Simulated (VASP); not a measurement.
# Rb2BrCl: structure and properties in VASP, part 5 of 5

Wanted: the relaxed cell of Rb2BrCl and its properties. The cell is invented: it takes the structure of a Materials Project entry for K2BrCl (space group 166 there), with some of its atoms replaced by other elements, volume scaled by an estimate. It may not be a known or stable phase.

VASP 6.6.1, plane waves and PAW; the level of theory is named at each step.

So far, least gap on mesh and path (eV): step 5 (bands along the symmetry lines (rev-vdW-DF2)) 4.28; step 7 (bands along the symmetry lines (rev-vdW-DF2 + SOC)) 4.13.

## 9. Band structure (TB-mBJ)

This step: TB-mBJ; plane waves and PAW (Rb_sv, Br, Cl); invented cell (VASP 6.6.1).

The mesh alone shows little of the dispersion and can miss band extrema, so KPOINTS_OPT adds a path through the symmetry points after the self-consistent cycle. TB-mBJ is a local potential fitted to gaps: it costs far less than a hybrid but gives no energy.

INCAR reads:

```
SYSTEM = Rb2BrCl
PREC = Accurate
ENCUT = 400
EDIFF = 1E-06
NELM = 150
ISMEAR = -1
SIGMA = 0.05
LREAL = .FALSE.
ALGO = Normal
METAGGA = MBJ
LASPH = .TRUE.
NBANDS = 30
LORBIT = 11
LWAVE = .FALSE.
LCHARG = .FALSE.
KPAR = 2
```

POSCAR reads:

```
Rb2BrCl
1.0
    2.3733033822      1.3702270195      7.7701607124
   -2.3733033822      1.3702270195      7.7701607124
    0.0000000000     -2.7404550672      7.7701607149
Rb Br Cl
2 1 1
Direct
    0.7460893409      0.7460893409      0.7460893409
    0.2539106591      0.2539106591      0.2539106591
    0.5000000000      0.5000000000      0.5000000000
    0.0000000000      0.0000000000      0.0000000000
```

KPOINTS reads:

```
Automatic mesh
0
Gamma
5 5 5
0 0 0
```

KPOINTS_OPT reads:

```
Line mode
16
Line-mode
Reciprocal
  0.00000000   0.00000000   0.00000000 GAMMA
  0.50000000   0.00000000   0.00000000 L

  0.50000000   0.00000000   0.00000000 L
  0.50000000   0.18739832  -0.18739832 B1

  0.81260168   0.50000000   0.18739832 B
  0.50000000   0.50000000   0.50000000 Z

  0.50000000   0.50000000   0.50000000 Z
  0.00000000   0.00000000   0.00000000 GAMMA

  0.00000000   0.00000000   0.00000000 GAMMA
  0.34369916   0.00000000  -0.34369916 X

  0.65630084   0.34369916   0.00000000 Q
  0.50000000   0.50000000   0.00000000 F

  0.50000000   0.50000000   0.00000000 F
  0.65630084   0.65630084   0.18739832 P1

  0.65630084   0.65630084   0.18739832 P1
  0.50000000   0.50000000   0.50000000 Z

  0.50000000   0.00000000   0.00000000 L
  0.81260168   0.34369916   0.34369916 P
```

Potentials, in the order of the species: Rb_sv, Br and Cl (PBE family, release 64).

The run is started by

```sh
mpirun -np 2 vasp_std
```

What it wrote:

```text
[banner, memory and clock lines left out]
running    2 mpi-ranks, on    1 nodes
[...]
[... a notice as in an earlier step ...]

 LDA part: xc-table for (None), standard interpolation
 POSCAR, INCAR and KPOINTS ok, starting setup
[...]
entering main loop
       N       E                     dE             d eps       ncg     rms          rms(c)
DAV:   1     0.652857945281E+03    0.65286E+03   -0.11426E+04  1140   0.733E+02
DAV:   2     0.480042001216E+03   -0.17282E+03   -0.16346E+03  1622   0.179E+02
DAV:   3     0.466068269790E+03   -0.13974E+02   -0.13886E+02  1644   0.483E+01
DAV:   4     0.465670382726E+03   -0.39789E+00   -0.39704E+00  1722   0.687E+00
[...]
DAV:   8     0.465667105982E+03   -0.18123E+00   -0.14227E+00  1226   0.554E+00    0.142E+01
DAV:   9     0.466064430835E+03    0.39732E+00   -0.43604E-01  1242   0.266E+00    0.133E+01
DAV:  10     0.469421157828E+03    0.33567E+01   -0.49194E+00  1226   0.985E+00    0.128E+01
[... 130 further cycles ...]
DAV: 141     0.467150998652E+03   -0.35824E-02   -0.24650E-02  1390   0.993E-01    0.336E+01
DAV: 142     0.467221638497E+03    0.70640E-01   -0.13820E-02  1458   0.691E-01    0.322E+01
DAV: 143     0.466929690072E+03   -0.29195E+00   -0.21002E-02  1356   0.750E-01    0.337E+01
DAV: 144     0.466572477123E+03   -0.35721E+00   -0.59343E-02  1290   0.107E+00    0.371E+01
[...]
DAV: 148     0.466693850034E+03   -0.20515E+01   -0.16915E+00  1172   0.504E+00    0.359E+01
DAV: 149     0.467573578022E+03    0.87973E+00   -0.66932E-01  1256   0.417E+00    0.308E+01
DAV: 150     0.467086830327E+03   -0.48675E+00   -0.54745E-02  1250   0.131E+00
|                                                                             |
|           W    W    AA    RRRRR   N    N  II  N    N   GGGG   !!!           |
|           W    W   A  A   R    R  NN   N  II  NN   N  G    G  !!!           |
|           W    W  A    A  R    R  N N  N  II  N N  N  G       !!!           |
|           W WW W  AAAAAA  RRRRR   N  N N  II  N  N N  G  GGG   !            |
|           WW  WW  A    A  R   R   N   NN  II  N   NN  G    G                |
|           W    W  A    A  R    R  N    N  II  N    N   GGGG   !!!           |
|                                                                             |
|     The electronic self-consistency was not achieved in the given           |
|     number of steps (NELM). The forces and other quantities evaluated       |
|     might not be reliable so examine the results carefully. If you find     |
|     spurious results, we suggest increasing NELM, if you were close to      |
|     convergence or switching to a different ALGO or adjusting the           |
|     density mixing parameters otherwise.                                    |
|                                                                             |

   1 F= 0.46708683E+03 E0= 0.46708683E+03  d E =-.877045E-10
 Start KPOINTS_OPT (optional k-point list driver)
k-point batch [1-19\144]
       N       E                     dE             ncg
DAV:   1    -0.286438188503E+04   -0.10737E+05     1140
DAV:   2    -0.602967839885E+04   -0.31653E+04     1522
DAV:   3    -0.628517754499E+04   -0.25550E+03     1696
DAV:   4    -0.629046759341E+04   -0.52900E+01     1670
DAV:   5    -0.629054760344E+04   -0.80010E-01     1570
DAV:   6    -0.629054915481E+04   -0.15514E-02     1668
DAV:   7    -0.629054917224E+04   -0.17430E-04     1570
DAV:   8    -0.629054917249E+04   -0.24837E-06     1182
[...]
k-point batch [134-144\144]
       N       E                     dE             ncg
DAV:   1     0.284401763319E+04   -0.97055E+04      660
DAV:   2     0.100186965365E+04   -0.18421E+04      842
DAV:   3     0.845713284763E+03   -0.15616E+03     1024
DAV:   4     0.842824928433E+03   -0.28884E+01      984
DAV:   5     0.842772514456E+03   -0.52414E-01      968
DAV:   6     0.842771971585E+03   -0.54287E-03      984
DAV:   7     0.842771964416E+03   -0.71696E-05      960
DAV:   8     0.842771964336E+03   -0.79848E-07      728
```

It took 14 min on 2 MPI ranks of Intel Xeon 6975P-C (Granite Rapids), shared host; peak memory 0.88 GiB.

OUTCAR, selected parts (step 9):

```text
 k-point     1 :       0.0000    0.0000    0.0000
  band No.  band energies     occupation
    ...
     12      -3.4761      2.00000
     13      -3.4761      2.00000
     14      -2.5977      2.00000
     15      -2.3885      2.00000
     16      -2.3885      2.00000
     17       2.9791      0.00000
     18       5.4422      0.00000
     19       5.8571      0.00000
     20       5.8875      0.00000
     21       5.8875      0.00000
    ...

  Total       21.0838641     21.0838646     21.0522924      0.0000000     -0.0000009      0.0000000
  in kB      222.8094697    222.8094748    222.4758273      0.0000000     -0.0000099      0.0000000
  external PRESSURE =     222.6982573 kB  Pullay stress =       0.0000000 kB

 POSITION                                       TOTAL-FORCE (eV/Angst)
 -----------------------------------------------------------------------------------
      0.00000     -0.00000     17.39170        -0.000000      0.000000     -0.151267
      0.00000     -0.00000      5.91878        -0.000000     -0.000000      0.151267
      0.00000     -0.00000     11.65524         0.000000      0.000000      0.000000
      0.00000      0.00000      0.00000        -0.000000     -0.000000      0.000000
 -----------------------------------------------------------------------------------
    total drift:                               -0.000000      0.000000     -0.000000

  FREE ENERGIE OF THE ION-ELECTRON SYSTEM (eV)
  ---------------------------------------------------
  free  energy   TOTEN  =       467.0868303271 eV

  energy  without entropy=      467.0868303272  energy(sigma->0) =      467.08683033

[... 8 parts as in an earlier step ...]

[... 11 further parts left out ...]
[key lines of the parts left out:]
E-fermi :  -1.2534
```

The electronic loop ended without reaching EDIFF, so its numbers are not used.

## 10. Band structure (rev-vdW-DF2), changed input

This step: rev-vdW-DF2, spin-polarised from a ferromagnetic start; plane waves and PAW (Rb_sv, Br, Cl); invented cell (VASP 6.6.1).

This run is made with a changed input; what comes of it follows.

INCAR reads:

```
SYSTEM = Rb2BrCl
PREC = Accurate
ENCUT = 400
EDIFF = 1E-06
NELM = 95
ISMEAR = -1
SIGMA = 0.05
LREAL = .FALSE.
ALGO = Normal
GGA = MK
AGGAC = 0
LUSE_VDW = .TRUE.
PARAM1 = 0.1234
PARAM2 = 0.711357
ZAB_VDW = -1.8867
LASPH = .TRUE.
NBANDS = 30
LORBIT = 11
LWAVE = .FALSE.
LCHARG = .FALSE.
KPAR = 2
ISPIN = 2
MAGMOM = 1.0 1.0 1.0
```

POSCAR is that of step 9.

KPOINTS is that of step 9.

KPOINTS_OPT is that of step 9.

The run is started by

```sh
mpirun -np 2 vasp_std
```

What it wrote:

```text
running    2 mpi-ranks, on    1 nodes
[...]
-----------------------------------------------------------------------------
|                                                                             |
|     EEEEEEE  RRRRRR   RRRRRR   OOOOOOO  RRRRRR      ###     ###     ###     |
|     E        R     R  R     R  O     O  R     R     ###     ###     ###     |
|     E        R     R  R     R  O     O  R     R     ###     ###     ###     |
|     EEEEE    RRRRRR   RRRRRR   O     O  RRRRRR       #       #       #      |
|     E        R   R    R   R    O     O  R   R                               |
|     E        R    R   R    R   O     O  R    R      ###     ###     ###     |
|     EEEEEEE  R     R  R     R  OOOOOOO  R     R     ###     ###     ###     |
|                                                                             |
|     ERROR: You have set 3 value(s) for MAGMOM; however for                  |
|     spin-polarized calculations (ISPIN=2), MAGMOM has to be a list of       |
|     NIONS values. NIONS=4 in your calculation.                              |
|                                                                             |
|       ---->  I REFUSE TO CONTINUE WITH THIS SICK JOB ... BYE!!! <----       |
|                                                                             |
 -----------------------------------------------------------------------------

1
1
```

Run time: 2.6 s. Hardware: 2 MPI ranks.

The input was rejected at the start.

VASP's message: “ERROR: You have set 3 value(s) for MAGMOM; however for spin-polarized calculations (ISPIN=2), MAGMOM has to be a list of”. No number of this run is used.

The fault in the input: wrong count of starting moments (ISPIN = 2 and MAGMOM = "1.0 1.0 1.0"). MAGMOM needs one number an atom.

## 11. Outcome

* relaxed volume: 37.90 Å³/atom
* relaxed conventional cell a, b, c: 4.747, 4.747, 23.310 Å; angles 90.0, 90.0, 120.0°
* space group after relaxing, within 0.02 Å: R-3m (No. 166)
* band gap: 4.28 eV, direct
* gap among the points of the DOS mesh alone, an upper bound: 4.28 eV
* band gap (rev-vdW-DF2 + SOC): 4.13 eV, direct
* strongest peak of ε2, mean over directions: 9.33 eV
* ε1 at zero frequency, no local fields, mean: 2.73

In words: With rev-vdW-DF2, Rb2BrCl relaxes to 37.90 Å³/atom in space group R-3m (held by the symmetry of the run) and has a direct gap of 4.28 eV. Not obtained: band structure (TB-mBJ), because the run did not converge. Bands along the symmetry lines (rev-vdW-DF2): The path shows a direct gap of 4.28 eV (valence top at Γ, conduction bottom at Γ). Bands along the symmetry lines (rev-vdW-DF2 + SOC): On this path the gap is direct, 4.13 eV, with the valence top at Γ and the conduction bottom at Γ. Semilocal functionals usually underestimate gaps. No search among competing phases was made. All values are for a static lattice at zero temperature.

[Lines on the potential files, build, host, timing and source positions are cut from VASP's logs without a mark.]

[Logs are printed without paths, hosts, clocks, repeated set-up lines and the standing remarks that a program may print on its own settings, such as how far it seeks lower states.]

[Hosts, paths, dates, database ids (printed as entryN), source tags and the programs' standing remarks are cut or masked in the printed files.]

[A measured line is paired with the nearest computed mode of its activity, which favours agreement.]

[In band tables of VASP the shares of atoms and orbitals are scaled to a sum of 1 inside the atoms' spheres.]
